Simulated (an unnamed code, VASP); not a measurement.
# Cross-check of K2RbCoF6 between VASP and the unnamed code

Wanted: the spread between two codes on one cell, functional and k mesh. The cell is taken from a series of runs on this material, whose earlier steps may have relaxed, scaled, displaced or heated it; both programs get it as it stands.

Method: plane waves, with VASP 6.6.1 beside it; HSE06, in the unnamed code.

## (1) Starting point

Symmetry: Fm-3m, No. 225, cubic system. The conventional cell has a = 8.955 Å, b = 8.955 Å, c = 8.955 Å, α = 90.00°, β = 90.00°, γ = 90.00°. Nearest to K lie 12 F at 3.19 Å. Rb has 6 F at 2.61 Å nearest. Nearest to Co lie 6 F at 1.87 Å. Nearest to F lie 1 Co at 1.87 Å and 1 Rb at 2.61 Å and 4 K at 3.19 Å. Farther neighbours and most contacts between anions are not listed.

As a file:

```
K Rb Co F
1.0
     0.00000    4.47737    4.47737
     4.47737    0.00000    4.47737
     4.47737    4.47737    0.00000
K Rb Co F
2 1 1 6
Cartesian
  6.7161 6.7161 6.7161
  2.2387 2.2387 2.2387
  4.4774 4.4774 4.4774
  0.0000 0.0000 0.0000
  1.8692 4.4774 4.4774
  4.4774 4.4774 1.8692
  7.0855 4.4774 4.4774
  4.4774 1.8692 4.4774
  4.4774 7.0855 4.4774
  4.4774 4.4774 7.0855
```

## (2) VASP: single point, HSE06

A single point takes one fixed geometry, so differences don't come from the geometry; what else differs is listed under the comparison.

Lines of VASP's logs that name or quote its potential files are left out.

The run reads the wave functions of an earlier VASP run, which isn't shown here.

INCAR reads:

```
SYSTEM = K2RbCoF6
PREC = Accurate
ENCUT = 520
EDIFF = 1E-06
NELM = 100
ISMEAR = 0
SIGMA = 0.01
LREAL = .FALSE.
ALGO = Normal
LHFCALC = .TRUE.
AEXX = 0.25
GGA = PE
HFSCREEN = 0.208
LASPH = .TRUE.
NBANDS = 49
PRECFOCK = Fast
LORBIT = 11
LWAVE = .FALSE.
LCHARG = .FALSE.
KPAR = 8
NCORE = 2
ISIF = 2
```

POSCAR reads:

```
K2RbCoF6
1.0
    0.0000000000      4.4773684629      4.4773684629
    4.4773684629      0.0000000000      4.4773684629
    4.4773684629      4.4773684629      0.0000000000
K Rb Co F
2 1 1 6
Direct
    0.7500000000      0.7500000000      0.7500000000
    0.2500000000      0.2500000000      0.2500000000
    0.5000000000      0.5000000000      0.5000000000
    0.0000000000      0.0000000000      0.0000000000
    0.7912580000      0.2087420000      0.2087420000
    0.2087420000      0.2087420000      0.7912580000
    0.2087420000      0.7912580000      0.7912580000
    0.2087420000      0.7912580000      0.2087420000
    0.7912580000      0.2087420000      0.7912580000
    0.7912580000      0.7912580000      0.2087420000
```

KPOINTS reads:

```
Automatic mesh
0
Gamma
4 4 4
0 0 0
```

The projector-augmented-wave data sets are K_sv, Rb_sv, Co and F (PBE family, release 64).

On the command line:

```console
mpirun -np 16 vasp_std
```

Numbers of over 12 decimals in the logs are rounded to 6 here.

The program printed:

```text
[banner, memory and clock lines left out]
running   16 mpi-ranks, on    1 nodes
 distrk:  each k-point on    2 cores,    8 groups
 distr:  one band on    2 cores,    1 groups

 POSCAR found type information on POSCAR K RbCoF
 POSCAR found :  4 types and      10 ions
 LDA part: xc-table for (Slater+PW92), standard interpolation
 found WAVECAR, reading the header
 POSCAR, INCAR and KPOINTS ok, starting setup
 FFT: planning ... GRIDC
 FFT: planning ... GRID_SOFT
 FFT: planning ... GRID
 reading WAVECAR
 the WAVECAR file was read successfully
 initial charge from wavefunction
 entering main loop
       N       E                     dE             d eps       ncg     rms          rms(c)
DAV:   1    -0.582305162932E+02   -0.58231E+02   -0.16541E+00  1005   0.133E+01    0.438E+00
DAV:   2    -0.580998576409E+02    0.13066E+00   -0.79087E-01   985   0.103E+01    0.370E+00
DAV:   3    -0.581367303032E+02   -0.36873E-01   -0.21920E-01   940   0.204E+00    0.209E+00
DAV:   4    -0.581312419004E+02    0.54884E-02   -0.30205E-02   996   0.247E+00    0.103E+00
DAV:   5    -0.581312650434E+02   -0.23143E-04   -0.65529E-03   978   0.788E-01    0.690E-01
DAV:   6    -0.581311928571E+02    0.72186E-04   -0.15038E-03  1244   0.356E-01    0.428E-01
DAV:   7    -0.581311220716E+02    0.70786E-04   -0.48940E-04  1057   0.242E-01    0.226E-01
DAV:   8    -0.581311148558E+02    0.72157E-05   -0.43670E-05  1194   0.563E-02    0.131E-01
DAV:   9    -0.581311073031E+02    0.75527E-05   -0.90791E-06   899   0.473E-02    0.806E-02
DAV:  10    -0.581311063450E+02    0.95808E-06   -0.44629E-06   828   0.146E-02
   1 F= -.58131106E+02 E0= -.58131106E+02  d E =-.925512E-73
```

Hardware: 16 MPI ranks of AMD EPYC 7R43 (Zen 3), shared host.

From OUTCAR (step 2):

```text
ion  position               nearest neighbor table
   1  0.750  0.750  0.750-   3 3.88   3 3.88   3 3.88   3 3.88
   2  0.250  0.250  0.250-   3 3.88   3 3.88   3 3.88   3 3.88
   3  0.500  0.500  0.500-   5 2.61   6 2.61   7 2.61   8 2.61   9 2.61  10 2.61   1 3.88   2 3.88
                             2 3.88   2 3.88   2 3.88   1 3.88   1 3.88   1 3.88
   4  0.000  0.000  0.000-   5 1.87   6 1.87   7 1.87   8 1.87   9 1.87  10 1.87
   5  0.791  0.209  0.209-   4 1.87   3 2.61
   6  0.209  0.209  0.791-   4 1.87   3 2.61
   7  0.209  0.791  0.791-   4 1.87   3 2.61
   8  0.209  0.791  0.209-   4 1.87   3 2.61
   9  0.791  0.209  0.791-   4 1.87   3 2.61
  10  0.791  0.791  0.209-   4 1.87   3 2.61

  LATTYP: Found a face centered cubic cell.
 ALAT       =     8.9547369258

 Subroutine GETGRP returns: Found 48 space group operations
 (whereof 48 operations were pure point group operations)

The static configuration has the point symmetry O_h .

 Found      8 irreducible k-points:

   k-points           NKPTS =      8   k-points in BZ     NKDIM =     64   number of bands    NBANDS=     49

   dimension x,y,z NGX =    48 NGY =   48 NGZ =   48
   dimension x,y,z NGXF=    96 NGYF=   96 NGZF=   96

   ENCUT  =  520.0 eV  38.22 Ry    6.18 a.u.  11.77 11.77 11.77*2*pi/ulx,y,z

   NELECT =      78.0000    total number of electrons

 k-points in reciprocal lattice and weights: Automatic mesh
   0.00000000  0.00000000  0.00000000       0.016
   0.25000000  0.00000000  0.00000000       0.125
   0.50000000  0.00000000  0.00000000       0.062
   0.25000000  0.25000000  0.00000000       0.094
   0.50000000  0.25000000  0.00000000       0.375
  -0.25000000  0.25000000  0.00000000       0.188
   0.50000000  0.50000000  0.00000000       0.047
  -0.25000000  0.50000000  0.25000000       0.094

  exchange ACFDT corr.  =         0.00000000  see jH, gK, PRB 81, 115126

 average (electrostatic) potential at core
       1 -32.0047       2 -32.0047       3 -32.8037       4 -83.7550       5 -71.2585
       6 -71.2585       7 -71.2585       8 -71.2585       9 -71.2585      10 -71.2585

 E-fermi :  -2.9557

 k-point     1 :       0.0000    0.0000    0.0000
  band No.  band energies     occupation
    ...
     35      -4.1742      2.00000
     36      -4.1742      2.00000
     37      -3.1937      2.00000
     38      -3.1936      2.00000
     39      -3.1936      2.00000
     40       2.3072      0.00000
     41       2.3074      0.00000
     42       4.0604      0.00000
     43       7.1969      0.00000
     44       7.1969      0.00000
    ...

 k-point     2 :       0.2500    0.0000    0.0000
  band No.  band energies     occupation
    ...
     35      -4.2111      2.00000
     36      -4.2056      2.00000
     37      -3.1731      2.00000
     38      -3.1594      2.00000
     39      -3.1594      2.00000
     40       2.3840      0.00000
     41       2.3841      0.00000
     42       4.6434      0.00000
     43       7.3495      0.00000
     44       7.4352      0.00000
    ...

 k-point     3 :       0.5000    0.0000    0.0000
  band No.  band energies     occupation
    ...
     35      -4.2516      2.00000
     36      -4.2409      2.00000
     37      -3.1536      2.00000
     38      -3.1281      2.00000
     39      -3.1280      2.00000
     40       2.4596      0.00000
     41       2.4597      0.00000
     42       5.8926      0.00000
     43       6.1190      0.00000
     44       7.6776      0.00000
    ...

  Total       -2.5678560     -2.5678560     -2.5678560      0.0000000      0.0000000      0.0000000
  in kB      -22.9183183    -22.9183183    -22.9183183      0.0000000      0.0000000      0.0000000
  external PRESSURE =     -22.9183183 kB  Pullay stress =       0.0000000 kB

  energy-cutoff  :      520.00
  volume of cell :      179.51
      direct lattice vectors                 reciprocal lattice vectors
     0.000000000  4.477368463  4.477368463    -0.111672739  0.111672739  0.111672739
     4.477368463  0.000000000  4.477368463     0.111672739 -0.111672739  0.111672739
     4.477368463  4.477368463  0.000000000     0.111672739  0.111672739 -0.111672739

 POSITION                                       TOTAL-FORCE (eV/Angst)
 -----------------------------------------------------------------------------------
      6.71605      6.71605      6.71605        -0.000000      0.000000     -0.000000
      2.23868      2.23868      2.23868        -0.000000      0.000000      0.000000
      4.47737      4.47737      4.47737        -0.000000      0.000000      0.000000
      0.00000      0.00000      0.00000        -0.000000      0.000000      0.000000
      1.86923      4.47737      4.47737        -0.523530      0.000000      0.000000
      4.47737      4.47737      1.86923        -0.000000      0.000000     -0.523530
      7.08551      4.47737      4.47737         0.523530      0.000000      0.000000
      4.47737      1.86923      4.47737        -0.000000     -0.523530      0.000000
      4.47737      7.08551      4.47737        -0.000000      0.523530      0.000000
      4.47737      4.47737      7.08551        -0.000000      0.000000      0.523530
 -----------------------------------------------------------------------------------
    total drift:                               -0.000000     -0.000002     -0.000002

  FREE ENERGIE OF THE ION-ELECTRON SYSTEM (eV)
  ---------------------------------------------------
  free  energy   TOTEN  =       -58.1311063450 eV

  energy  without entropy=      -58.1311063450  energy(sigma->0) =      -58.13110635

 total charge
# of ion       s       p       d       tot
------------------------------------------
    1        1.950   5.619   0.006   7.575
    2        1.950   5.619   0.006   7.575
    3        1.945   5.431   0.031   7.406
    4        0.380   0.617   7.059   8.056
    5        1.743   4.381   0.000   6.124
    6        1.743   4.381   0.000   6.124
    7        1.743   4.381   0.000   6.124
    8        1.743   4.381   0.000   6.124
    9        1.743   4.381   0.000   6.124
   10        1.743   4.381   0.000   6.124
--------------------------------------------------
tot         16.682  43.573   7.102  67.358

[... 3 further parts left out ...]
```

This run has no spin polarisation, so a moment on Co, if there is one, isn't seen.

(Continued in part 2 of 2.)

[Lines on the potential files, build, host, timing and source positions are cut from VASP's logs without a mark.]

[Logs are printed without paths, hosts, clocks, repeated set-up lines and the standing remarks that a program may print on its own settings, such as how far it seeks lower states.]

[Hosts, paths, dates, database ids (printed as entryN), source tags and the programs' standing remarks are cut or masked in the printed files.]

[VASP runs that did not converge can be left out without a line of their own.]
